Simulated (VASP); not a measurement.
# As2Ru in VASP: reference runs

Aim: a first look at As2Ru with PBE, on the cell as given.

Program: VASP 6.6.1. These are calculated values, not measurements. Logs are shortened: lines on timing, memory, paths and dates and some standing lists are left out, and cuts for length are marked.

## 1. The cell of the first run

The cell holds a slab with vacuum, 12 atoms: a = 2.969 Å, b = 5.428 Å, c = 25.925 Å, α = 90.00°, β = 90.00°, γ = 90.00°.

## 2. Single point, PBE (the (0 1 0) slab of As2Ru, cut from the database cell, not relaxed)

Contents of INCAR:

```
SYSTEM = As2Ru
PREC = Accurate ; ENCUT = 520
EDIFF = 1E-7 ; ISMEAR = -1
SIGMA = 0.05 ; LREAL = .FALSE.
LASPH = .TRUE. ; NELM = 80
ALGO = Normal ; ISIF = 2
LWAVE = .FALSE. ; LCHARG = .FALSE.
LDIPOL = .TRUE. ; IDIPOL = 3
DIPOL = 0.5 0.5 0.500 ; GGA = PE
NBANDS = 60
```

Contents of KPOINTS:

```
regular mesh
0
G
  9 5 1
  0 0 0
```

Contents of POSCAR:

```
As2Ru
1.0
    2.9685000000      0.0000000000      0.0000000000
    0.0000000000      5.4279000000      0.0000000000
    0.0000000000      0.0000000000     25.9248311200
As Ru
8 4
Direct
    0.5000000000      0.6700000000      0.2892979308
    0.5000000000      0.3300000000      0.3529331041
    0.0000000000      0.8300000000      0.4085542525
    0.0000000000      0.1700000000      0.4721894258
    0.5000000000      0.6700000000      0.5278105742
    0.5000000000      0.3300000000      0.5914457475
    0.0000000000      0.8300000000      0.6470668959
    0.0000000000      0.1700000000      0.7107020692
    0.0000000000      0.0000000000      0.3211155175
    0.5000000000      0.5000000000      0.4403718392
    0.0000000000      0.0000000000      0.5596281608
    0.5000000000      0.5000000000      0.6788844825
```

Potentials or basis: VASP PAW PBE potentials, release 64 (As, Ru_pv).

Command:

```bash
cat potpaw_PBE.64/As/POTCAR potpaw_PBE.64/Ru_pv/POTCAR > POTCAR
mpirun -np 1 vasp_std > vasp.out
```

OUTCAR:

```text
SYSTEM = As2Ru
   PREC = Accurate
   ENCUT = 520
   EDIFF = 1E-7
   ISMEAR = -1
   LREAL = .FALSE.
   LASPH = .TRUE.
   NELM = 80
   ISIF = 2
   GGA = PE

 ion  position               nearest neighbor table
   1  0.500  0.670  0.289-   9 2.47   9 2.47   2 2.48
   2  0.500  0.330  0.353-  10 2.45   9 2.47   9 2.47   1 2.48
   3  0.000  0.830  0.409-   9 2.45  10 2.47  10 2.47   4 2.48
   4  0.000  0.170  0.472-  11 2.45  10 2.47  10 2.47   3 2.48
   5  0.500  0.670  0.528-  10 2.45  11 2.47  11 2.47   6 2.48
   6  0.500  0.330  0.591-  12 2.45  11 2.47  11 2.47   5 2.48
   7  0.000  0.830  0.647-  11 2.45  12 2.47  12 2.47   8 2.48
   8  0.000  0.170  0.711-  12 2.47  12 2.47   7 2.48
   9  0.000  0.000  0.321-   3 2.45   2 2.47   2 2.47   1 2.47   1 2.47
  10  0.500  0.500  0.440-   5 2.45   2 2.45   4 2.47   4 2.47   3 2.47   3 2.47
  11  0.000  0.000  0.560-   4 2.45   7 2.45   5 2.47   5 2.47   6 2.47   6 2.47
  12  0.500  0.500  0.679-   6 2.45   7 2.47   7 2.47   8 2.47   8 2.47

  LATTYP: Found a simple orthorhombic cell.
 ALAT       =     2.9685000000
 B/A-ratio  =     1.8284992420
 C/A-ratio  =     8.7333101297

  Lattice vectors:

 A1 = (   2.9685000000,   0.0000000000,   0.0000000000)
 A2 = (   0.0000000000,   5.4279000000,   0.0000000000)
 A3 = (   0.0000000000,   0.0000000000,  25.9248311200)

Analysis of symmetry for initial positions (statically):
=====================================================================
 Subroutine PRICEL returns:
 Original cell was already a primitive cell.

 Routine SETGRP: Setting up the symmetry group for a
 simple orthorhombic supercell.

 Subroutine GETGRP returns: Found  4 space group operations
 (whereof  2 operations were pure point group operations)
 out of a pool of  8 trial point group operations.

The static configuration has the point symmetry C_1h.
 The point group associated with its full space group is C_2v.

Analysis of symmetry for dynamics (positions and initial velocities):
=====================================================================
 Subroutine PRICEL returns:
 Original cell was already a primitive cell.

 Routine SETGRP: Setting up the symmetry group for a
 simple orthorhombic supercell.

 Subroutine GETGRP returns: Found  4 space group operations
 (whereof  2 operations were pure point group operations)
 out of a pool of  8 trial point group operations.

The dynamic configuration has the point symmetry C_1h.
 The point group associated with its full space group is C_2v.

 Subroutine INISYM returns: Found  4 space group operations
 (whereof  2 operations are pure point group operations),
 and found     1 'primitive' translations

----------------------------------------------------------------------------------------

                                     Primitive cell

  volume of cell :     417.7196

  direct lattice vectors                    reciprocal lattice vectors
     2.968500000  0.000000000  0.000000000     0.336870473  0.000000000  0.000000000
     0.000000000  5.427900000  0.000000000     0.000000000  0.184233313  0.000000000
     0.000000000  0.000000000 25.924831120     0.000000000  0.000000000  0.038573057

  length of vectors
     2.968500000  5.427900000 25.924831120     0.336870473  0.184233313  0.038573057

  position of ions in fractional coordinates (direct lattice)
     0.500000000  0.670000000  0.289297931
     0.500000000  0.330000000  0.352933104
     0.000000000  0.830000000  0.408554252
     0.000000000  0.170000000  0.472189426
     0.500000000  0.670000000  0.527810574
     0.500000000  0.330000000  0.591445748
     0.000000000  0.830000000  0.647066896
     0.000000000  0.170000000  0.710702069
     0.000000000  0.000000000  0.321115517
     0.500000000  0.500000000  0.440371839
     0.000000000  0.000000000  0.559628161
     0.500000000  0.500000000  0.678884483

  ion indices of the primitive-cell ions
   primitive index   ion index
                 1           1
                 2           2
                 3           3
                 4           4
                 5           5
                 6           6
                 7           7
                 8           8
                 9           9
[... 22 lines left out ...]
  Shift w.r.t. Gamma in fractional coordinates (k-lattice)
     0.000000000  0.000000000  0.000000000

 Subroutine IBZKPT returns following result:
 ===========================================

 Found     15 irreducible k-points:

 Following reciprocal coordinates:
            Coordinates               Weight
  0.000000  0.000000  0.000000      1.000000
  0.111111  0.000000  0.000000      2.000000
  0.222222  0.000000  0.000000      2.000000
  0.333333  0.000000  0.000000      2.000000
  0.444444  0.000000  0.000000      2.000000
  0.000000  0.200000  0.000000      2.000000
  0.111111  0.200000  0.000000      4.000000
  0.222222  0.200000  0.000000      4.000000
  0.333333  0.200000  0.000000      4.000000
  0.444444  0.200000  0.000000      4.000000
  0.000000  0.400000  0.000000      2.000000
  0.111111  0.400000  0.000000      4.000000
  0.222222  0.400000  0.000000      4.000000
  0.333333  0.400000  0.000000      4.000000
  0.444444  0.400000  0.000000      4.000000
   k-points           NKPTS =     15   k-points in BZ     NKDIM =     15   number of bands    NBANDS=     60
   number of dos      NEDOS =    301   number of ions     NIONS =     12
   total plane-waves  NPLWV = 188160
   dimension x,y,z NGX =    24 NGY =   40 NGZ =  196
   dimension x,y,z NGXF=    48 NGYF=   80 NGZF=  392
   ions per type =               8   4
   NGX,Y,Z   is equivalent  to a cutoff of  13.44, 12.25, 12.57 a.u.
   NGXF,Y,Z  is equivalent  to a cutoff of  26.88, 24.50, 25.14 a.u.
 SYSTEM =  As2Ru
   PREC   = accura    normal or accurate (medium, high low for compatibility)
   ISTART =      0    job   : 0-new  1-cont  2-samecut
   ICHARG =      2    charge: 1-file 2-atom 10-const
   ISPIN  =      1    spin polarized calculation?
   LNONCOLLINEAR =      F non collinear calculations
   LSORBIT =      F    spin-orbit coupling
   LASPH  =      T    aspherical Exc in radial PAW
   ENCUT  =  520.0 eV  38.22 Ry    6.18 a.u.   5.52 10.09 48.20*2*pi/ulx,y,z
   NELM   =     80;   NELMIN=  2; NELMDL= -5     # of ELM steps
   EDIFF  = 0.1E-06   stopping-criterion for ELM
   LREAL  =      F    real-space projection
   EDIFFG = 0.1E-05   stopping-criterion for IOM
   NSW    =      0    number of steps for IOM
   IBRION =     -1    ionic relax: 0-MD 1-quasi-New 2-CG
   NFREE  =      0    steps in history (QN), initial steepest desc. (CG)
   ISIF   =      2    stress and relaxation
   ISYM   =      2    0-nonsym 1-usesym 2-fastsym
   POTIM  = 0.5000    time-step for ionic-motion
   TEBEG  =    0.0;   TEEND  =   0.0 temperature during run
   PSTRESS=    0.0 pullay stress
   NELECT =      96.0000    total number of electrons
   NUPDOWN=      -1.0000    fix difference up-down
   EMIN   =  10.00;   EMAX   =-10.00  energy-range for DOS
   EFERMI =   0.00;   METHOD = LEGACY
   ISMEAR =    -1;   SIGMA  =   0.05  broadening in eV -4-tet -1-fermi 0-gaus
   EFERMI_NEDOS =   21; number of points for ismear=-14 and -15
   IALGO  =     38    algorithm
   IMIX   =      4    mixing-type and parameters
     AMIX     =   0.40;   BMIX     =  1.00
     AMIX_MAG =   1.60;   BMIX_MAG =  1.00
  volume/ion in A,a.u.               =      34.81       234.91
  Fermi-wavevector in a.u.,A,eV,Ry     =   1.002775  1.894971 13.681452  1.005558
  Thomas-Fermi vector in A             =   2.135284
   LORBIT       =      0    0 simple, 1 ext, 2 COOP (PROOUT), +10 PAW based schemes
   GGA     = PE    functional components
   LHFCALC =     F    Hartree Fock is set to
   AEXX    =    0.0000 exact exchange contribution
   IVDW    =     0    specifies the selected vdW correction
   LEPSILON=     F    determine dielectric tensor
   LRPA    =     F    only Hartree local field effects (RPA)
 non-spin polarized calculation
  energy-cutoff  :      520.00
  volume of cell :      417.72
 maximum number of plane-waves:     11330
 NGX is ok and might be reduce to    24
   NGX = 11   NGY = 21   NGZ = 97

 number of electron      96.0000006 magnetization

 dipolmoment           0.000000      0.000000      0.000000 electrons x Angstroem

 Free energy of the ion-electron system (eV)
  ---------------------------------------------------
  ext. energy  EPLUGINS =         0.00000000
  ---------------------------------------------------
  free energy    TOTEN  =       -75.89693854 eV

  energy without entropy =      -75.87877718  energy(sigma->0) =      -75.88785786

 E-fermi :   1.4456     XC(G=0):  -6.2472

 val. band max:        1.3869333423   @ k =   0.2222   0.0000   0.0000
 cond. band min:       1.4742015512   @ k =   0.2222   0.0000   0.0000
 fundamental gap:      0.0872682089
 Fermi energy:         1.4456317416

 k-point     1 :       0.0000    0.0000    0.0000
  band No.  band energies     occupation
      1     -41.4570      2.00000
      2     -41.4555      2.00000
      3     -41.3388      2.00000
      4     -41.3381      2.00000
      5     -41.1441      2.00000
      6     -41.1415      2.00000
[... 934 lines left out ...]
     59       4.9675      0.00000
     60       5.0652      0.00000

------------------------ aborting loop because EDIFF is reached ----------------------------------------

 vacuum level on the upper side and lower side of the slab       (xc-potential included)        -0.065        -0.065

  FORCE on cell =-STRESS in cart. coord.  units (eV):
  Direction    XX          YY          ZZ          XY          YZ          ZX
  --------------------------------------------------------------------------------------
  -------------------------------------------------------------------------------------
  Total        5.3753881      5.6171300      1.2307911      0.0000000      0.0000000      0.0000000
  in kB       20.6174799     21.5446889      4.7207403      0.0000000      0.0000000      0.0000000
  external PRESSURE =      15.6276364 kB  Pullay stress =       0.0000000 kB

 VOLUME and BASIS-vectors are now :
 -----------------------------------------------------------------------------
  energy-cutoff  :      520.00
  volume of cell :      417.72
      direct lattice vectors                 reciprocal lattice vectors
     2.968500000  0.000000000  0.000000000     0.336870473  0.000000000  0.000000000
     0.000000000  5.427900000  0.000000000     0.000000000  0.184233313  0.000000000
     0.000000000  0.000000000 25.924831120     0.000000000  0.000000000  0.038573057

 POSITION                                       TOTAL-FORCE (eV/Angst)
 -----------------------------------------------------------------------------------
      1.48425      3.63669      7.50000         0.000000      0.067379     -0.800777
      1.48425      1.79121      9.14973         0.000000      0.118682     -0.292982
      0.00000      4.50516     10.59170         0.000000      0.290211     -1.090887
      0.00000      0.92274     12.24143         0.000000      0.212384      0.040024
      1.48425      3.63669     13.68340         0.000000      0.212384     -0.040024
      1.48425      1.79121     15.33313         0.000000      0.290211      1.090887
      0.00000      4.50516     16.77510         0.000000      0.118682      0.292982
      0.00000      0.92274     18.42483         0.000000      0.067379      0.800777
      0.00000      0.00000      8.32487         0.000000     -0.541959      1.532288
      1.48425      2.71395     11.41657         0.000000     -0.146696      0.196034
      0.00000      0.00000     14.50827         0.000000     -0.146696     -0.196034
      1.48425      2.71395     17.59997         0.000000     -0.541959     -1.532288
 -----------------------------------------------------------------------------------
    total drift:                                0.000000     -0.000113     -0.000000

  FREE ENERGIE OF THE ION-ELECTRON SYSTEM (eV)
  ---------------------------------------------------
  free  energy   TOTEN  =       -75.8969385351 eV

  energy  without entropy=      -75.8787771834  energy(sigma->0) =      -75.88785786

 vacuum level on the upper side and lower side of the slab         6.276         6.276
```

Wall time 12 min (1 thread of Intel Xeon Platinum 8259CL at 2.50GHz (Skylake/Cascade Lake), shared host); peak memory 0.59 GiB.

Results:

- Free energy: -75.8969 eV
- Largest force: 1.625 eV/Å
- Band gap on the k mesh: 0.09 eV, direct

Forces on the atoms (eV/Å):
```
As   0.000  0.067 -0.801
As   0.000  0.119 -0.293
As   0.000  0.290 -1.091
As   0.000  0.212  0.040
As   0.000  0.212 -0.040
As   0.000  0.290  1.091
As   0.000  0.119  0.293
As   0.000  0.067  0.801
Ru   0.000 -0.542  1.532
Ru   0.000 -0.147  0.196
Ru   0.000 -0.147 -0.196
Ru   0.000 -0.542 -1.532
```
